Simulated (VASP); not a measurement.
# FeBiO3: structure and properties in VASP, part 7 of 11

Aim: relax FeBiO3 with LDA + U, compute its properties on that cell and hold them against experiment. The start is a cell from a database of measured crystal structures.

VASP 6.6.1; LDA, DFT+U (Fe d 5 eV), spin-polarised from a ferromagnetic start; plane waves and PAW (Fe, Bi_d, O).

Still holding for the runs below: The magnetic state follows from one typed start and may not be the lowest.

So far, gap on the k-mesh (eV): step 2 (full relaxation (LDA + U)) 1.41; step 3 (second relaxation) 1.41; step 4 (single point with fields (LDA + U)) 1.41; step 6 (total and projected DOS (LDA + U)) 1.40. The relaxed cell has a = 5.501, c = 13.543 Å (conventional setting).

### 7. Vibrations at Γ (LDA + U)

Zone-centre modes test whether the atoms sit at a minimum within this cell. IBRION = 6 takes the force constants from differences of forces between displaced cells, so the forces must be tight.

INCAR reads:

```
SYSTEM = FeBiO3
PREC = Accurate
ENCUT = 520
EDIFF = 1E-08
NELM = 100
ISMEAR = 0
SIGMA = 0.05
LREAL = .FALSE.
ALGO = Normal
GGA = CA
NBANDS = 62
ISPIN = 2
MAGMOM = 4.35 4.35 0.019 0.019 0.186 0.186 0.186 0.186 0.186 0.186
LDAU = .TRUE.
LDAUTYPE = 2
LDAUL = 2 -1 -1
LDAUU = 5 0 0
LDAUJ = 0 0 0
LDAUPRINT = 1
LASPH = .TRUE.
LMAXMIX = 4
LORBIT = 11
LWAVE = .FALSE.
LCHARG = .FALSE.
KPAR = 8
IBRION = 6
NFREE = 2
POTIM = 0.015
ISIF = 2
NSW = 1
```

POSCAR reads:

```
FeBiO3
1.0
    2.7504224787      1.5879571585      4.5143035215
   -2.7504224787      1.5879571585      4.5143035215
    0.0000000000     -3.1759143169      4.5143035215
Fe Bi O
2 2 6
Direct
    0.2217903325      0.2217903325      0.2217903325
    0.7217903325      0.7217903325      0.7217903325
    0.9953359367      0.9953359367      0.9953359367
    0.4953359367      0.4953359367      0.4953359367
    0.3919363528      0.5364934823      0.9385438958
    0.9385438958      0.3919363528      0.5364934823
    0.5364934823      0.9385438958      0.3919363528
    0.4385438958      0.0364934823      0.8919363528
    0.0364934823      0.8919363528      0.4385438958
    0.8919363528      0.4385438958      0.0364934823
```

KPOINTS reads:

```
Automatic mesh
0
Gamma
6 6 6
0 0 0
```

The projector-augmented-wave data sets are Fe, Bi_d and O (LDA family, release 64).

On the command line:

```console
$ mpirun -np 8 vasp_std
```

The log of the run:

```text
[... set-up lines as in an earlier step ...]
 entering main loop
       N       E                     dE             d eps       ncg     rms          rms(c)
DAV:   1     0.111575256868E+04    0.11158E+04   -0.36899E+04  7952   0.167E+03
DAV:   2     0.125851223125E+03   -0.98990E+03   -0.89998E+03  8128   0.492E+02
DAV:   3    -0.732882419664E+02   -0.19914E+03   -0.18743E+03  8864   0.218E+02
DAV:   4    -0.862424597172E+02   -0.12954E+02   -0.12798E+02  9608   0.602E+01
DAV:   5    -0.866681371180E+02   -0.42568E+00   -0.42516E+00 11224   0.111E+01    0.427E+01
DAV:   6    -0.688136679986E+02    0.17854E+02   -0.62367E+01 12724   0.107E+02    0.609E+01
DAV:   7    -0.697796327507E+02   -0.96596E+00   -0.15480E+01 10136   0.324E+01    0.300E+01
DAV:   8    -0.695098700245E+02    0.26976E+00   -0.19422E+00 11376   0.699E+00    0.212E+01
DAV:   9    -0.693797052078E+02    0.13016E+00   -0.50764E-01 10512   0.103E+01    0.847E+00
DAV:  10    -0.694098671283E+02   -0.30162E-01   -0.11280E-01  9578   0.447E+00    0.188E+00
DAV:  11    -0.693960940906E+02    0.13773E-01   -0.32536E-02 10336   0.236E+00    0.115E+00
DAV:  12    -0.693934722672E+02    0.26218E-02   -0.21877E-02 11904   0.169E+00    0.479E-01
DAV:  13    -0.693941349593E+02   -0.66269E-03   -0.59262E-03 10400   0.394E-01    0.964E-02
DAV:  14    -0.693941947972E+02   -0.59838E-04   -0.73543E-04 11420   0.262E-01    0.127E-01
DAV:  15    -0.693942034166E+02   -0.86195E-05   -0.10832E-04 10902   0.834E-02    0.217E-02
DAV:  16    -0.693942007152E+02    0.27014E-05   -0.91317E-06 11200   0.281E-02    0.177E-02
DAV:  17    -0.693941997721E+02    0.94304E-06   -0.42635E-06 11930   0.193E-02    0.206E-02
DAV:  18    -0.693941996827E+02    0.89393E-07   -0.68713E-07 12088   0.807E-03    0.953E-03
DAV:  19    -0.693941996877E+02   -0.49622E-08   -0.25929E-07 11126   0.460E-03    0.218E-03
DAV:  20    -0.693941996828E+02    0.49049E-08   -0.98476E-08  8744   0.317E-03
   1 F= -.69394200E+02 E0= -.69394200E+02  d E =-.404653E-14  mag=    10.0000
 Found     7 degrees of freedom:
 Finite differences POTIM= 0.01500 DOF=   7
 bond charge predicted
       N       E                     dE             d eps       ncg     rms          rms(c)
DAV:   1    -0.693806202893E+02    0.13579E-01   -0.86479E-01 29330   0.261E+00    0.101E+00
DAV:   2    -0.693905337995E+02   -0.99135E-02   -0.11349E-02 30946   0.481E-01    0.510E-01
DAV:   3    -0.693925839201E+02   -0.20501E-02   -0.63208E-04 32978   0.166E-01    0.132E-01
DAV:   4    -0.693924958291E+02    0.88091E-04   -0.10244E-04 33346   0.586E-02    0.980E-02
DAV:   5    -0.693924567705E+02    0.39059E-04   -0.12684E-04 32326   0.476E-02    0.277E-02
DAV:   6    -0.693924596407E+02   -0.28702E-05   -0.13374E-05 34262   0.211E-02    0.161E-02
DAV:   7    -0.693924593179E+02    0.32283E-06   -0.20178E-06 34670   0.102E-02    0.734E-03
DAV:   8    -0.693924592777E+02    0.40210E-07   -0.52595E-07 39032   0.558E-03    0.302E-03
DAV:   9    -0.693924592769E+02    0.73851E-09   -0.98346E-08 31390   0.254E-03
   2 F= -.69392459E+02 E0= -.69392459E+02  d E =-.372093E-14  mag=    10.0000
[... from here on, the cycles between the ionic steps are left out ...]
   3 F= -.69392474E+02 E0= -.69392474E+02  d E =-.378961E-14  mag=    10.0000
   4 F= -.69392742E+02 E0= -.69392742E+02  d E =-.331640E-14  mag=    10.0000
   5 F= -.69392442E+02 E0= -.69392442E+02  d E =-.172402E-13  mag=    10.0000
   6 F= -.69393347E+02 E0= -.69393347E+02  d E =-.784768E-14  mag=    10.0000
   7 F= -.69393353E+02 E0= -.69393353E+02  d E =-.872837E-14  mag=    10.0000
   8 F= -.69393012E+02 E0= -.69393012E+02  d E =-.158197E-14  mag=    10.0000
   9 F= -.69392931E+02 E0= -.69392931E+02  d E =-.384344E-13  mag=    10.0000
  10 F= -.69393452E+02 E0= -.69393452E+02  d E =-.203342E-13  mag=    10.0000
  11 F= -.69393548E+02 E0= -.69393548E+02  d E =-.152892E-14  mag=    10.0000
  12 F= -.69392770E+02 E0= -.69392770E+02  d E =-.702469E-14  mag=    10.0000
  13 F= -.69392959E+02 E0= -.69392959E+02  d E =-.393334E-14  mag=    10.0000
  14 F= -.69393181E+02 E0= -.69393181E+02  d E =-.885354E-14  mag=    10.0000
 Finite differences progress:
  Degree of freedom:   7/  7
  Displacement:        1/  2
  Total:              13/ 14
 bond charge predicted
       N       E                     dE             d eps       ncg     rms          rms(c)
DAV:   1    -0.693902182783E+02    0.29627E-02   -0.30149E+00 28232   0.640E+00    0.623E-01
DAV:   2    -0.693936242675E+02   -0.34060E-02   -0.46337E-02 35048   0.151E+00    0.530E-01
DAV:   3    -0.693935013660E+02    0.12290E-03   -0.19117E-03 37944   0.508E-01    0.375E-01
DAV:   4    -0.693933059491E+02    0.19542E-03   -0.48547E-04 42976   0.231E-01    0.249E-01
DAV:   5    -0.693933101560E+02   -0.42068E-05   -0.29099E-04 38774   0.197E-01    0.382E-02
DAV:   6    -0.693933082823E+02    0.18736E-05   -0.58548E-05 35418   0.585E-02    0.293E-02
DAV:   7    -0.693933078004E+02    0.48193E-06   -0.51012E-06 39360   0.281E-02    0.272E-02
DAV:   8    -0.693933076964E+02    0.10400E-06   -0.19077E-06 37744   0.120E-02    0.493E-03
DAV:   9    -0.693933076831E+02    0.13310E-07   -0.42961E-07 39800   0.812E-03    0.234E-03
DAV:  10    -0.693933076894E+02   -0.63428E-08   -0.95591E-08 30146   0.180E-03
  15 F= -.69393308E+02 E0= -.69393308E+02  d E =-.208226E-14  mag=    10.0000
 Finite differences progress:
  Degree of freedom:   7/  7
  Displacement:        2/  2
  Total:              14/ 14
```

Elapsed: 21 min, on 8 MPI ranks of Intel Xeon 6975P-C (Granite Rapids), shared host; peak memory 14 GiB.

Parts of OUTCAR (step 7):

```text
   k-points           NKPTS =     32   k-points in BZ     NKDIM =     32   number of bands    NBANDS=     62

   NELECT =      82.0000    total number of electrons

atom =   1  type =  1  l = 2

 onsite density matrix

spin component  1

  1.0212 -0.0302  0.0002 -0.0335  0.0003
 -0.0302  1.0444 -0.0003 -0.0001 -0.0340
  0.0002 -0.0003  0.9862  0.0001  0.0003
 -0.0335 -0.0001  0.0001  1.0441  0.0301
  0.0003 -0.0340  0.0003  0.0301  1.0215

spin component  2

  0.1596 -0.0439  0.0004 -0.0707  0.0005
 -0.0439  0.2037 -0.0006 -0.0001 -0.0720
  0.0004 -0.0006  0.0925  0.0001  0.0008
 -0.0707 -0.0001  0.0001  0.2034  0.0436
  0.0005 -0.0720  0.0008  0.0436  0.1604

 occupancies and eigenvectors

  o =  0.0924  v =  0.0000  0.0000  0.0000  0.0000  0.0000  0.0552  0.0799 -0.9905 -0.0020  0.0978      0.0000  0.0000  0.0000  0.0000  0.0000  0.0000  0.0000  0.0000  0.0000  0.0000
  o =  0.0951  v =  0.0000  0.0000  0.0000  0.0000  0.0000  0.2579  0.5945  0.1355 -0.1286  0.7383      0.0000  0.0000  0.0000  0.0000  0.0000  0.0000  0.0000  0.0000  0.0000  0.0000
  o =  0.0955  v =  0.0000  0.0000  0.0000  0.0000  0.0000 -0.7466 -0.1279 -0.0246 -0.5963  0.2644      0.0000  0.0000  0.0000  0.0000  0.0000  0.0000  0.0000  0.0000  0.0000  0.0000
  o =  0.2673  v =  0.0000  0.0000  0.0000  0.0000  0.0000 -0.5644  0.1266  0.0000  0.7822  0.2314      0.0000  0.0000  0.0000  0.0000  0.0000  0.0000  0.0000  0.0000  0.0000  0.0000
  o =  0.2692  v =  0.0000  0.0000  0.0000  0.0000  0.0000  0.2332 -0.7796  0.0059  0.1266  0.5673      0.0000  0.0000  0.0000  0.0000  0.0000  0.0000  0.0000  0.0000  0.0000  0.0000
  o =  0.9860  v =  0.2731  0.4900 -0.5465 -0.1536  0.6026  0.0000  0.0000  0.0000  0.0000  0.0000      0.0000  0.0000  0.0000  0.0000  0.0000  0.0000  0.0000  0.0000  0.0000  0.0000
  o =  0.9861  v = -0.6785 -0.1254  0.1434 -0.5939  0.3881  0.0000  0.0000  0.0000  0.0000  0.0000      0.0000  0.0000  0.0000  0.0000  0.0000  0.0000  0.0000  0.0000  0.0000  0.0000
  o =  0.9863  v =  0.2970  0.3509  0.8251  0.0004  0.3285  0.0000  0.0000  0.0000  0.0000  0.0000      0.0000  0.0000  0.0000  0.0000  0.0000  0.0000  0.0000  0.0000  0.0000  0.0000
  o =  1.0790  v = -0.5462  0.2006 -0.0002  0.7639  0.2790  0.0000  0.0000  0.0000  0.0000  0.0000      0.0000  0.0000  0.0000  0.0000  0.0000  0.0000  0.0000  0.0000  0.0000  0.0000
  o =  1.0800  v =  0.2802 -0.7621  0.0050  0.2002  0.5482  0.0000  0.0000  0.0000  0.0000  0.0000      0.0000  0.0000  0.0000  0.0000  0.0000  0.0000  0.0000  0.0000  0.0000  0.0000

atom =   2  type =  1  l = 2

 onsite density matrix

spin component  1

  1.0208  0.0298  0.0000 -0.0338  0.0002
  0.0298  1.0433  0.0000 -0.0002 -0.0331
  0.0000  0.0000  0.9860  0.0000 -0.0001
 -0.0338 -0.0002  0.0000  1.0440 -0.0300
  0.0002 -0.0331 -0.0001 -0.0300  1.0205

spin component  2

  0.1596  0.0434  0.0000 -0.0716  0.0002
  0.0434  0.2028 -0.0001 -0.0002 -0.0707
  0.0000 -0.0001  0.0924  0.0001  0.0000
 -0.0716 -0.0002  0.0001  0.2038 -0.0435
  0.0002 -0.0707  0.0000 -0.0435  0.1593

 occupancies and eigenvectors

  o =  0.0924  v =  0.0000  0.0000  0.0000  0.0000  0.0000  0.0283 -0.0184 -0.9993  0.0154 -0.0095      0.0000  0.0000  0.0000  0.0000  0.0000  0.0000  0.0000  0.0000  0.0000  0.0000
  o =  0.0951  v =  0.0000  0.0000  0.0000  0.0000  0.0000 -0.7770  0.2122 -0.0333 -0.5719 -0.1516      0.0000  0.0000  0.0000  0.0000  0.0000  0.0000  0.0000  0.0000  0.0000  0.0000
  o =  0.0953  v =  0.0000  0.0000  0.0000  0.0000  0.0000 -0.1511  0.5725 -0.0189  0.2128  0.7771      0.0000  0.0000  0.0000  0.0000  0.0000  0.0000  0.0000  0.0000  0.0000  0.0000
  o =  0.2667  v =  0.0000  0.0000  0.0000  0.0000  0.0000  0.2081  0.7759 -0.0006  0.1575 -0.5743      0.0000  0.0000  0.0000  0.0000  0.0000  0.0000  0.0000  0.0000  0.0000  0.0000
  o =  0.2684  v =  0.0000  0.0000  0.0000  0.0000  0.0000 -0.5738 -0.1576  0.0006  0.7763 -0.2080      0.0000  0.0000  0.0000  0.0000  0.0000  0.0000  0.0000  0.0000  0.0000  0.0000
[...]
0.000000  0.000000  6.708290    -0.004873    0.017578    0.000000
     -0.397593 -1.506428  8.428086    -0.064668    0.447564    0.280080
      1.503402  0.408888  8.428086     0.164153    0.126999   -0.086529
     -1.105808  1.097540  8.428086    -0.227875    0.089117   -0.193551
      1.105808 -2.078374  6.170934    -0.227875   -0.089117    0.193552
     -2.352829  0.081529  6.170934    -0.064668   -0.447564   -0.280080
      1.247021  1.996845  6.170934     0.164152   -0.126999    0.086528

   7 f  =   13.173772 THz    82.773248 2PiTHz  439.429722 cm-1    54.482317 meV
             X         Y         Z           dx          dy          dz
      0.000000  0.000000  3.003687    -0.250446   -0.078173    0.000000
      0.000000  0.000000  9.775142     0.250446   -0.078173    0.000000
      0.000000  0.000000 13.479746    -0.017578    0.004873    0.000000
      0.000000  0.000000  6.708290     0.017578    0.004873    0.000000
     -0.397593 -1.506428  8.428086    -0.005111    0.020925    0.061789
      1.503402  0.408888  8.428086     0.315454    0.249746   -0.273451
     -1.105808  1.097540  8.428086     0.353336   -0.142281    0.211662
      1.105808 -2.078374  6.170934    -0.353336   -0.142281    0.211662
     -2.352829  0.081529  6.170934     0.005111    0.020926    0.061790
      1.247021  1.996845  6.170934    -0.315454    0.249746   -0.273451

   8 f  =   11.202024 THz    70.384391 2PiTHz  373.659293 cm-1    46.327827 meV
             X         Y         Z           dx          dy          dz
      0.000000  0.000000  3.003687     0.071766    0.012084   -0.000000
      0.000000  0.000000  9.775142    -0.071772    0.012050   -0.000000
      0.000000  0.000000 13.479746    -0.010762   -0.014907   -0.000000
      0.000000  0.000000  6.708290     0.010769   -0.014902   -0.000000
     -0.397593 -1.506428  8.428086    -0.462177   -0.148505    0.159270
      1.503402  0.408888  8.428086    -0.182958    0.330517    0.073141
     -1.105808  1.097540  8.428086     0.092278   -0.150806   -0.232411
      1.105808 -2.078374  6.170934    -0.092359   -0.150588   -0.232388
     -2.352829  0.081529  6.170934     0.462097   -0.148550    0.159353
      1.247021  1.996845  6.170934     0.183104    0.330604    0.073034

   9 f  =   11.202024 THz    70.384391 2PiTHz  373.659293 cm-1    46.327827 meV
             X         Y         Z           dx          dy          dz
      0.000000  0.000000  3.003687    -0.012084    0.071766   -0.000000
      0.000000  0.000000  9.775142    -0.012050   -0.071772    0.000000
      0.000000  0.000000 13.479746     0.014907   -0.010762    0.000000
      0.000000  0.000000  6.708290     0.014902    0.010769   -0.000000
     -0.397593 -1.506428  8.428086    -0.169309    0.093606   -0.176410
      1.503402  0.408888  8.428086     0.309713   -0.185614    0.226137
     -1.105808  1.097540  8.428086    -0.171609   -0.460849   -0.049727
      1.105808 -2.078374  6.170934    -0.171566    0.460920    0.049836
     -2.352829  0.081529  6.170934    -0.169527   -0.093536    0.176335
      1.247021  1.996845  6.170934     0.309627    0.185458   -0.226172
    [... 270 further lines ...]
      1.105808 -2.078374  6.170934    -0.123408   -0.101393    0.000017
     -2.352829  0.081529  6.170934    -0.123455   -0.101383   -0.000016
      1.247021  1.996845  6.170934    -0.123440   -0.101429   -0.000002

 ELASTIC MODULI CONTR FROM IONIC RELAXATION (kBar)
 Direction    XX          YY          ZZ          XY          YZ          ZX
 --------------------------------------------------------------------------------
 XX        -526.7995    -18.9148   -434.2870      0.0000     46.8500     -0.0000
 YY         -18.9148   -526.7995   -434.2870     -0.0000    -46.8500      0.0000
 ZZ        -434.2870   -434.2870  -1153.2537     -0.0000     -0.0000     -0.0000
 XY          -0.0000     -0.0000     -0.0000   -253.9424     -0.0000     46.8500
 YZ          46.8500    -46.8500     -0.0000     -0.0000   -275.4402      0.0000
 ZX          -0.0000      0.0000     -0.0000     46.8500      0.0000   -275.4399
 --------------------------------------------------------------------------------

 magnetization (x)
# of ion       s       p       d       tot
------------------------------------------
    1        0.020   0.042   4.287   4.349
    2        0.020   0.042   4.287   4.349
    3        0.005   0.013   0.001   0.020
    4        0.005   0.013   0.001   0.020
    5        0.011   0.176   0.000   0.186
    6        0.011   0.176   0.000   0.186
    7        0.011   0.176   0.000   0.186
    8        0.011   0.176   0.000   0.186
    9        0.011   0.176   0.000   0.186
   10        0.011   0.176   0.000   0.186
--------------------------------------------------
tot          0.117   1.163   8.577   9.857

[... 8 parts as in an earlier step ...]

[... 13 further parts left out ...]
[key lines of the parts left out:]
E-fermi :   6.6048
```

The last energy, forces, stress and levels in OUTCAR belong to the last displaced cell, not to the cell of POSCAR.

This step gave:

```yaml
bands: 62
irreducible_k_points: 32
pressure_of_the_cell: 0.04357 GPa
largest_force_of_the_cell: 0.009212 eV/Å
```

Transverse limit, no LO-TO splitting. Modes at Γ, with each element's share of the kinetic energy:

```csv
mode,frequency (cm⁻¹),symmetry,Fe %,Bi %,O %
1,-0.1,acoustic,18,67,15
2,-0.1,acoustic,18,67,15
3,-0.1,acoustic,18,67,15
4,93.3,E,5,88,7
5,93.3,E,5,88,7
6,113.1,A2,6,94,0
7,146.4,E,25,41,34
8,146.4,E,25,41,34
9,163.8,A1,38,31,31
10,241.7,E,19,2,79
11,241.7,E,19,2,79
12,260.4,A1,27,1,73
13,271.6,E,37,0,63
14,271.6,E,37,0,63
15,292.2,E,78,2,21
16,292.2,E,78,2,21
17,292.4,A2,62,4,34
18,295.8,A1,14,1,85
19,317.9,E,0,0,100
20,317.9,E,0,0,100
21,321.2,A2,31,2,67
22,373.7,E,1,0,99
23,373.7,E,1,0,99
24,439.4,E,14,0,86
25,439.4,E,14,0,86
26,447.8,A2,0,1,99
27,522.6,A1,4,0,96
28,522.7,E,4,0,96
29,522.7,E,4,0,96
30,671.8,A2,0,0,100
```

Displacements in mode 5 (93.3 cm⁻¹), the largest set to 1:
```
Fe1 -0.41  0.21  0.00
Fe2 -0.41 -0.21  0.00
Bi3  0.23 -1.00  0.00
Bi4  0.24  1.00  0.00
O5  -0.60 -0.17  0.35
O6  -0.59  0.01 -0.23
O7  -0.44 -0.09 -0.12
O8  -0.44  0.09  0.12
O9  -0.60  0.18 -0.35
O10 -0.59  0.00  0.23
```

Displacements in mode 20 (317.9 cm⁻¹), the largest set to 1:
```
Fe1  0.03 -0.03  0.00
Fe2  0.03  0.03  0.00
Bi3 -0.01  0.02  0.00
Bi4 -0.01 -0.02  0.00
O5  -0.59 -0.43  0.35
O6  -0.11  0.79  0.65
O7   0.71 -0.24 -1.00
O8   0.71  0.24  1.00
O9  -0.59  0.43 -0.35
O10 -0.11 -0.79 -0.65
```

The three acoustic modes lie within 0.1 cm⁻¹ of zero, and all others are real. By the characters of their eigenvectors the optical modes sort into (cm⁻¹) Raman active: E 93, E 146, A1 164, E 242, A1 260, E 272, E 292, A1 296, E 318, E 374 and more; infrared active: E 93, E 146, A1 164, E 242, A1 260, E 272, E 292, A1 296, E 318, E 374 and more; silent: A2 113, A2 292, A2 321, A2 448, A2 672.

[end of part 7 of 11]

[Lines on the potential files, build, host, timing and source positions are cut from VASP's logs without a mark.]

[Logs are printed without paths, hosts, clocks, repeated set-up lines and the standing remarks that a program may print on its own settings, such as how far it seeks lower states.]

[Hosts, paths, dates, database ids (printed as entryN), source tags and the programs' standing remarks are cut or masked in the printed files.]

[A measured line is paired with the nearest computed mode of its activity, which favours agreement.]

[In band tables of VASP the shares of atoms and orbitals are scaled to a sum of 1 inside the atoms' spheres.]
